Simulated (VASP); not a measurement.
# LuSb2 (C222) in VASP: further runs

Runs on LuSb2. Level: PBE. Tasks: band structure.

Everything below comes from runs of VASP 6.6.1. Logs are shortened: lines on timing, memory, paths and dates and some standing lists are left out, and cuts for length are marked.

### 1 Starting point

It takes space group C222 (No. 21, orthorhombic). The conventional cell has a = 3.286 Å, b = 6.310 Å, c = 8.629 Å, α = 90.00°, β = 90.00°, γ = 90.00°. Around Lu (site symmetry 222) lie 4 Sb at 3.06 Å and 2 Lu at 3.29 Å. Around Sb (site symmetry 2) lie 2 Lu at 3.06 Å and 2 Sb at 3.29 Å.

The cell comes from a database or a generator and needn't be the stable form of this composition.

### 2 Band structure, PBE

Contents of POSCAR:

```
LuSb2
1.0
    1.6428930000     -3.1550470000      0.0000000000
    1.6428930000      3.1550470000      0.0000000000
    0.0000000000      0.0000000000      8.6287830000
Lu Sb
1 2
Direct
    0.0000000000      0.0000000000      0.0000000000
    0.0000000000      0.5000000000      0.2885730000
    0.5000000000      0.0000000000      0.7114270000
```

Contents of INCAR.step1:

```
PREC = Accurate
ENCUT = 600
EDIFF = 1E-7
ISMEAR = -1
SIGMA = 0.05
LREAL = False
LASPH = True
NELM = 60
ALGO = Fast
ISIF = 2
LWAVE = False
LCHARG = True
GGA = PE
NBANDS = 24
```

Contents of KPOINTS.step1:

```
regular mesh
0
Gamma
  9 9 3
```

Contents of INCAR.step2:

```
PREC = Accurate
ENCUT = 600
EDIFF = 1E-7
ISMEAR = 0
SIGMA = 0.05
LREAL = False
LASPH = True
NELM = 60
ALGO = Fast
ISIF = 2
LWAVE = False
LCHARG = False
GGA = PE
NBANDS = 24
ICHARG = 11
```

Contents of KPOINTS.step2:

```
path GXSRAZGYX1A1TY,ZT
15
line-mode
reciprocal
 0.0000000000  0.0000000000  0.0000000000  G
 0.3177870759  0.3177870759  0.0000000000  X

 0.3177870759  0.3177870759  0.0000000000  X
 0.0000000000  0.5000000000  0.0000000000  S

 0.0000000000  0.5000000000  0.0000000000  S
 0.0000000000  0.5000000000  0.5000000000  R

 0.0000000000  0.5000000000  0.5000000000  R
 0.3177870759  0.3177870759  0.5000000000  A

 0.3177870759  0.3177870759  0.5000000000  A
 0.0000000000  0.0000000000  0.5000000000  Z

 0.0000000000  0.0000000000  0.5000000000  Z
 0.0000000000  0.0000000000  0.0000000000  G

 0.0000000000  0.0000000000  0.0000000000  G
-0.5000000000  0.5000000000  0.0000000000  Y

-0.5000000000  0.5000000000  0.0000000000  Y
-0.3177870759  0.6822129241  0.0000000000  X1

-0.3177870759  0.6822129241  0.0000000000  X1
-0.3177870759  0.6822129241  0.5000000000  A1

-0.3177870759  0.6822129241  0.5000000000  A1
-0.5000000000  0.5000000000  0.5000000000  T

-0.5000000000  0.5000000000  0.5000000000  T
-0.5000000000  0.5000000000  0.0000000000  Y

 0.0000000000  0.0000000000  0.5000000000  Z
-0.5000000000  0.5000000000  0.5000000000  T
```

Potentials or basis: VASP PAW PBE potentials, release 64 (Lu, Sb).

Launch:

```sh
cat potpaw_PBE.64/Lu/POTCAR potpaw_PBE.64/Sb/POTCAR > POTCAR
cp INCAR.step1 INCAR
cp KPOINTS.step1 KPOINTS
mpirun -np 1 vasp_std > vasp.out
cp INCAR.step2 INCAR
cp KPOINTS.step2 KPOINTS
mpirun -np 1 vasp_std > vasp.out
```

OUTCAR:

```text
PREC = Accurate
   ENCUT = 600
   EDIFF = 1E-7
   ISMEAR = 0
   LREAL = False
   LASPH = True
   NELM = 60
   ISIF = 2
   GGA = PE
   ICHARG = 11

 ion  position               nearest neighbor table
   1  0.000  0.000  0.000-   2 3.06   3 3.06   2 3.06   3 3.06
   2  0.000  0.500  0.289-   1 3.06   1 3.06
   3  0.500  0.000  0.711-   1 3.06   1 3.06

  LATTYP: Found a base centered orthorhombic cell.
 ALAT       =     3.2857860000
 B/A-ratio  =     1.9204214760
 C/A-ratio  =     2.6260940305

  Lattice vectors:

 A1 = (   1.6428930000,  -3.1550470000,   0.0000000000)
 A2 = (   1.6428930000,   3.1550470000,   0.0000000000)
 A3 = (   0.0000000000,   0.0000000000,   8.6287830000)

Analysis of symmetry for initial positions (statically):
=====================================================================
 Subroutine PRICEL returns:
 Original cell was already a primitive cell.

 Routine SETGRP: Setting up the symmetry group for a
 base centered orthorhombic supercell.

 Subroutine GETGRP returns: Found  4 space group operations
 (whereof  4 operations were pure point group operations)
 out of a pool of  8 trial point group operations.

The static configuration has the point symmetry D_2 .

Analysis of symmetry for dynamics (positions and initial velocities):
=====================================================================
 Subroutine PRICEL returns:
 Original cell was already a primitive cell.

 Routine SETGRP: Setting up the symmetry group for a
 base centered orthorhombic supercell.

 Subroutine GETGRP returns: Found  4 space group operations
 (whereof  4 operations were pure point group operations)
 out of a pool of  8 trial point group operations.

The dynamic configuration has the point symmetry D_2 .

 Subroutine INISYM returns: Found  4 space group operations
 (whereof  4 operations are pure point group operations),
 and found     1 'primitive' translations

----------------------------------------------------------------------------------------

                                     Primitive cell

  volume of cell :      89.4529

  direct lattice vectors                    reciprocal lattice vectors
     1.642893000 -3.155047000  0.000000000     0.304341184 -0.158476245  0.000000000
     1.642893000  3.155047000  0.000000000     0.304341184  0.158476245  0.000000000
     0.000000000  0.000000000  8.628783000     0.000000000  0.000000000  0.115891198

  length of vectors
     3.557164458  3.557164458  8.628783000     0.343130115  0.343130115  0.115891198

  position of ions in fractional coordinates (direct lattice)
     0.000000000  0.000000000  0.000000000
     0.000000000  0.500000000  0.288573000
[... 77 lines left out ...]
   EDIFFG = 0.1E-05   stopping-criterion for IOM
   NSW    =      0    number of steps for IOM
   IBRION =     -1    ionic relax: 0-MD 1-quasi-New 2-CG
   NFREE  =      0    steps in history (QN), initial steepest desc. (CG)
   ISIF   =      2    stress and relaxation
   ISYM   =      2    0-nonsym 1-usesym 2-fastsym
   POTIM  = 0.5000    time-step for ionic-motion
   TEBEG  =    0.0;   TEEND  =   0.0 temperature during run
   PSTRESS=    0.0 pullay stress
   NELECT =      35.0000    total number of electrons
   NUPDOWN=      -1.0000    fix difference up-down
   EMIN   =  10.00;   EMAX   =-10.00  energy-range for DOS
   EFERMI =   0.00;   METHOD = LEGACY
   ISMEAR =     0;   SIGMA  =   0.05  broadening in eV -4-tet -1-fermi 0-gaus
   EFERMI_NEDOS =   21; number of points for ismear=-14 and -15
   IALGO  =     68    algorithm
   IMIX   =      4    mixing-type and parameters
     AMIX     =   0.40;   BMIX     =  1.00
     AMIX_MAG =   1.60;   BMIX_MAG =  1.00
  volume/ion in A,a.u.               =      29.82       201.22
  Fermi-wavevector in a.u.,A,eV,Ry     =   1.197382  2.262723 19.506986  1.433723
  Thomas-Fermi vector in A             =   2.333298
   LORBIT       =      0    0 simple, 1 ext, 2 COOP (PROOUT), +10 PAW based schemes
   GGA     = PE    functional components
   LHFCALC =     F    Hartree Fock is set to
   AEXX    =    0.0000 exact exchange contribution
   IVDW    =     0    specifies the selected vdW correction
   LEPSILON=     F    determine dielectric tensor
   LRPA    =     F    only Hartree local field effects (RPA)
 non-spin polarized calculation
 RMM-DIIS sequential band-by-band and
 Gauss-broadening in eV      SIGMA  =   0.05
  energy-cutoff  :      600.00
  volume of cell :       89.45
 maximum number of plane-waves:      3026

 number of electron      35.0000000 magnetization

 Free energy of the ion-electron system (eV)
  ---------------------------------------------------
  ext. energy  EPLUGINS =         0.00000000
  ---------------------------------------------------
  free energy    TOTEN  =       -15.16949521 eV

  energy without entropy =      -15.16862344  energy(sigma->0) =      -15.16905933

 E-fermi :   4.8728     XC(G=0):  -9.8895

 val. band max:        4.8686486005   @ k =  -0.2500   0.2500   0.0000
 cond. band min:       4.8806148289   @ k =   0.1135   0.4349   0.5000
 fundamental gap:      0.0119662284
 Fermi energy:         4.8728172307

 k-point     1 :       0.0000    0.0000    0.0000
  band No.  band energies     occupation
      1     -51.0200      2.00000
      2     -21.7603      2.00000
      3     -21.5404      2.00000
      4     -21.4692      2.00000
      5      -5.8567      2.00000
      6      -5.1149      2.00000
[... 637 lines left out ...]
     23       9.5676      0.00000
     24      10.2949      0.00000

 [... further k-points ...]

------------------------ aborting loop because EDIFF is reached ----------------------------------------

  FORCE on cell =-STRESS in cart. coord.  units (eV):
  Direction    XX          YY          ZZ          XY          YZ          ZX
  --------------------------------------------------------------------------------------
  -------------------------------------------------------------------------------------
  Total       -4.1492187      4.1882657      6.7896297      0.0000000      0.0000000      0.0000000
  in kB      -74.3159884     75.0153521    121.6079632      0.0000000      0.0000000      0.0000000
  external PRESSURE =      40.7691089 kB  Pullay stress =       0.0000000 kB

 VOLUME and BASIS-vectors are now :
 -----------------------------------------------------------------------------
  energy-cutoff  :      600.00
  volume of cell :       89.45
      direct lattice vectors                 reciprocal lattice vectors
     1.642893000 -3.155047000  0.000000000     0.304341184 -0.158476245  0.000000000
     1.642893000  3.155047000  0.000000000     0.304341184  0.158476245  0.000000000
     0.000000000  0.000000000  8.628783000     0.000000000  0.000000000  0.115891198

 POSITION                                       TOTAL-FORCE (eV/Angst)
 -----------------------------------------------------------------------------------
      0.00000      0.00000      0.00000         0.000000      0.000000     -0.000000
      0.82145      1.57752      2.49003        -0.000000     -0.000000      0.196999
      0.82145     -1.57752      6.13875         0.000000     -0.000000     -0.196999
 -----------------------------------------------------------------------------------
    total drift:                                0.000000      0.000000     -0.000000

  FREE ENERGIE OF THE ION-ELECTRON SYSTEM (eV)
  ---------------------------------------------------
  free  energy   TOTEN  =       -15.1694952132 eV

  energy  without entropy=      -15.1686234428  energy(sigma->0) =      -15.16905933
```

OUTCAR.step1:

```text
PREC = Accurate
   ENCUT = 600
   EDIFF = 1E-7
   ISMEAR = -1
   LREAL = False
   LASPH = True
[... 875 lines left out ...]
      0.00000      0.00000      0.00000         0.000000      0.000000      0.000000
      0.82145      1.57752      2.49003         0.000000      0.000000      0.019583
      0.82145     -1.57752      6.13875         0.000000      0.000000     -0.019583
 -----------------------------------------------------------------------------------
    total drift:                               -0.000000      0.000000     -0.000000

  FREE ENERGIE OF THE ION-ELECTRON SYSTEM (eV)
  ---------------------------------------------------
  free  energy   TOTEN  =       -13.3609719714 eV

  energy  without entropy=      -13.3437380248  energy(sigma->0) =      -13.35235500
```

It took 8.2 min on 1 thread of Intel Xeon 6975P-C (Granite Rapids), shared host; peak memory 0.59 GiB.

Results:

```yaml
Band_gap_along_the_path: none (metal or under the smearing width)
```

Levels at the corners of the path, in eV from the Fermi level:
```tsv
point	band 14	band 15	band 16	band 17	band 18	band 19	band 20	band 21	band 22	band 23
Γ	-4.86	-1.12	-0.89	1.68	2.29	3.06	3.15	4.82	4.85	4.91
X	-3.33	-3.03	-2.76	-2.08	-1.13	-0.50	1.84	2.10	3.00	3.51
X	-3.33	-3.03	-2.76	-2.08	-1.13	-0.50	1.84	2.10	3.00	3.51
S	-4.18	-4.09	-1.71	-0.84	0.34	0.70	1.75	2.27	3.35	4.17
S	-4.18	-4.09	-1.71	-0.84	0.34	0.70	1.75	2.27	3.35	4.17
R	-4.28	-4.10	-1.32	-1.09	0.58	0.71	1.76	2.02	3.40	3.41
R	-4.28	-4.10	-1.32	-1.09	0.58	0.71	1.76	2.02	3.40	3.41
A	-3.23	-3.16	-2.51	-2.44	-0.90	-0.58	1.45	1.80	3.89	4.12
A	-3.23	-3.16	-2.51	-2.44	-0.90	-0.58	1.45	1.80	3.89	4.12
Z	-4.20	-3.18	0.40	1.69	2.21	3.12	3.21	4.58	5.13	5.27
Z	-4.20	-3.18	0.40	1.69	2.21	3.12	3.21	4.58	5.13	5.26
Γ	-4.86	-1.12	-0.89	1.68	2.29	3.06	3.15	4.82	4.85	4.91
Γ	-4.86	-1.12	-0.89	1.68	2.29	3.06	3.15	4.82	4.85	4.91
Y	-4.78	-3.71	-1.90	-1.01	-0.93	1.83	3.31	3.49	3.84	4.50
Y	-4.78	-3.71	-1.90	-1.01	-0.93	1.83	3.31	3.49	3.84	4.50
X1	-3.33	-3.03	-2.76	-2.08	-1.13	-0.50	1.84	2.10	3.00	3.51
X1	-3.33	-3.03	-2.76	-2.08	-1.13	-0.50	1.84	2.10	3.00	3.51
A1	-3.23	-3.16	-2.51	-2.44	-0.90	-0.58	1.45	1.80	3.89	4.11
A1	-3.23	-3.16	-2.51	-2.44	-0.90	-0.58	1.45	1.80	3.89	4.11
T	-4.55	-4.09	-2.26	-0.87	-0.57	2.69	2.97	3.55	3.65	4.72
T	-4.55	-4.09	-2.26	-0.87	-0.57	2.69	2.97	3.55	3.65	4.72
Y	-4.78	-3.71	-1.90	-1.01	-0.93	1.83	3.31	3.49	3.84	4.50
Z	-4.20	-3.18	0.40	1.69	2.21	3.12	3.21	4.58	5.13	5.26
T	-4.55	-4.09	-2.26	-0.87	-0.57	2.69	2.97	3.55	3.65	4.72
```

Caveat: the log is that of the step along the path at fixed density, whose energy, stress, charges and moments have no meaning; spin-orbit coupling is left out, which moves the levels of the heavy elements.

### 3 Band structure, PBE

POSCAR is that of step 2.

Edit INCAR.step1 of step 2 so:

```diff
@@ -13,2 +13,2 @@
 GGA = PE
-NBANDS = 24
+NBANDS = 16
```

KPOINTS.step1 is that of step 2.

Edit INCAR.step2 of step 2 so:

```diff
@@ -13,3 +13,3 @@
 GGA = PE
-NBANDS = 24
+NBANDS = 16
 ICHARG = 11
```

KPOINTS.step2 is that of step 2.

Potentials or basis: VASP PAW PBE potentials, release 64 (Lu_3, Sb), 4f in core.

Launch:

```sh
cat potpaw_PBE.64/Lu_3/POTCAR potpaw_PBE.64/Sb/POTCAR > POTCAR
cp INCAR.step1 INCAR
cp KPOINTS.step1 KPOINTS
mpirun -np 1 vasp_std > vasp.out
cp INCAR.step2 INCAR
cp KPOINTS.step2 KPOINTS
mpirun -np 1 vasp_std > vasp.out
```

It took 2.7 min on 1 thread of Intel Xeon 6975P-C (Granite Rapids), shared host; peak memory 0.46 GiB.

Results (log left out):

| Property | Result |
| --- | --- |
| Band gap along the path | none (metal or under the smearing width) |

Levels at the corners of the path, in eV from the Fermi level:
| point | band 8 | band 9 | band 10 | band 11 | band 12 | band 13 |
| --- | --- | --- | --- | --- | --- | --- |
| Γ | -0.88 | 1.70 | 2.30 | 3.06 | 3.19 | 4.81 |
| X | -2.77 | -2.09 | -1.12 | -0.50 | 1.87 | 2.11 |
| X | -2.77 | -2.09 | -1.12 | -0.50 | 1.87 | 2.11 |
| S | -1.71 | -0.83 | 0.34 | 0.71 | 1.77 | 2.28 |
| S | -1.71 | -0.83 | 0.34 | 0.71 | 1.77 | 2.28 |
| R | -1.31 | -1.08 | 0.57 | 0.71 | 1.77 | 2.05 |
| R | -1.31 | -1.08 | 0.57 | 0.71 | 1.77 | 2.05 |
| A | -2.51 | -2.44 | -0.91 | -0.57 | 1.46 | 1.83 |
| A | -2.51 | -2.44 | -0.91 | -0.57 | 1.46 | 1.83 |
| Z | 0.42 | 1.72 | 2.22 | 3.16 | 3.21 | 4.59 |
| Z | 0.42 | 1.72 | 2.22 | 3.16 | 3.21 | 4.59 |
| Γ | -0.88 | 1.70 | 2.30 | 3.06 | 3.19 | 4.81 |
| Γ | -0.88 | 1.70 | 2.30 | 3.06 | 3.19 | 4.81 |
| Y | -1.90 | -1.00 | -0.93 | 1.84 | 3.29 | 3.52 |
| Y | -1.90 | -1.00 | -0.93 | 1.84 | 3.29 | 3.52 |
| X1 | -2.77 | -2.09 | -1.12 | -0.50 | 1.87 | 2.11 |
| X1 | -2.77 | -2.09 | -1.12 | -0.50 | 1.87 | 2.11 |
| A1 | -2.51 | -2.44 | -0.91 | -0.57 | 1.46 | 1.83 |
| A1 | -2.51 | -2.44 | -0.91 | -0.57 | 1.46 | 1.83 |
| T | -2.25 | -0.86 | -0.55 | 2.70 | 2.96 | 3.59 |
| T | -2.25 | -0.86 | -0.55 | 2.70 | 2.96 | 3.59 |
| Y | -1.90 | -1.00 | -0.93 | 1.84 | 3.29 | 3.52 |
| Z | 0.42 | 1.72 | 2.22 | 3.16 | 3.21 | 4.59 |
| T | -2.25 | -0.86 | -0.55 | 2.70 | 2.96 | 3.59 |

Caveat: the log is that of the step along the path at fixed density, whose energy, stress, charges and moments have no meaning; spin-orbit coupling is left out, which moves the levels of the heavy elements.

### 4 Band structure, PBE

POSCAR is that of step 3.

INCAR.step1 is that of step 3.

KPOINTS.step1 is that of step 3.

INCAR.step2 is that of step 3.

KPOINTS.step2 is that of step 3.

Launch:

```sh
cat potpaw_PBE.64/Lu_3/POTCAR potpaw_PBE.64/Sb/POTCAR > POTCAR
cp INCAR.step1 INCAR
cp KPOINTS.step1 KPOINTS
mpirun -np 1 vasp_std > vasp.out
cp INCAR.step2 INCAR
cp KPOINTS.step2 KPOINTS
mpirun -np 1 vasp_std > vasp.out
```

Wall time 2.8 min (1 thread of Intel Xeon 6975P-C (Granite Rapids), shared host); peak memory 0.46 GiB.

It converged, with:

```
Band gap along the path : none (metal or under the smearing width)
```

Levels at the corners of the path, in eV from the Fermi level:
```
point  band 7  band 8  band 9  band 10  band 11  band 12  band 13  band 14
    Γ   -1.12   -0.88    1.70     2.30     3.06     3.19     4.81     4.86
    X   -3.04   -2.77   -2.09    -1.12    -0.50     1.87     2.11     3.01
    X   -3.04   -2.77   -2.09    -1.12    -0.50     1.87     2.11     3.01
    S   -4.12   -1.71   -0.83     0.34     0.71     1.77     2.28     3.37
    S   -4.12   -1.71   -0.83     0.34     0.71     1.77     2.28     3.37
    R   -4.12   -1.31   -1.08     0.57     0.71     1.77     2.05     3.41
    R   -4.12   -1.31   -1.08     0.57     0.71     1.77     2.05     3.41
    A   -3.17   -2.51   -2.44    -0.91    -0.57     1.46     1.83     3.91
    A   -3.17   -2.51   -2.44    -0.91    -0.57     1.46     1.83     3.91
    Z   -3.18    0.42    1.72     2.22     3.16     3.21     4.59     5.11
    Z   -3.18    0.42    1.72     2.22     3.16     3.21     4.59     5.11
    Γ   -1.12   -0.88    1.70     2.30     3.06     3.19     4.81     4.86
    Γ   -1.12   -0.88    1.70     2.30     3.06     3.19     4.81     4.86
    Y   -3.73   -1.90   -1.00    -0.93     1.84     3.29     3.52     3.85
    Y   -3.73   -1.90   -1.00    -0.93     1.84     3.29     3.52     3.85
   X1   -3.04   -2.77   -2.09    -1.12    -0.50     1.87     2.11     3.01
   X1   -3.04   -2.77   -2.09    -1.12    -0.50     1.87     2.11     3.01
   A1   -3.17   -2.51   -2.44    -0.91    -0.57     1.46     1.83     3.91
   A1   -3.17   -2.51   -2.44    -0.91    -0.57     1.46     1.83     3.91
    T   -4.12   -2.25   -0.86    -0.55     2.70     2.96     3.59     3.67
    T   -4.12   -2.25   -0.86    -0.55     2.70     2.96     3.59     3.67
    Y   -3.73   -1.90   -1.00    -0.93     1.84     3.29     3.52     3.85
    Z   -3.18    0.42    1.72     2.22     3.16     3.21     4.59     5.11
    T   -4.12   -2.25   -0.86    -0.55     2.70     2.96     3.59     3.67
```

Caveat: the log is that of the step along the path at fixed density, whose energy, stress, charges and moments have no meaning; spin-orbit coupling is left out, which moves the levels of the heavy elements.
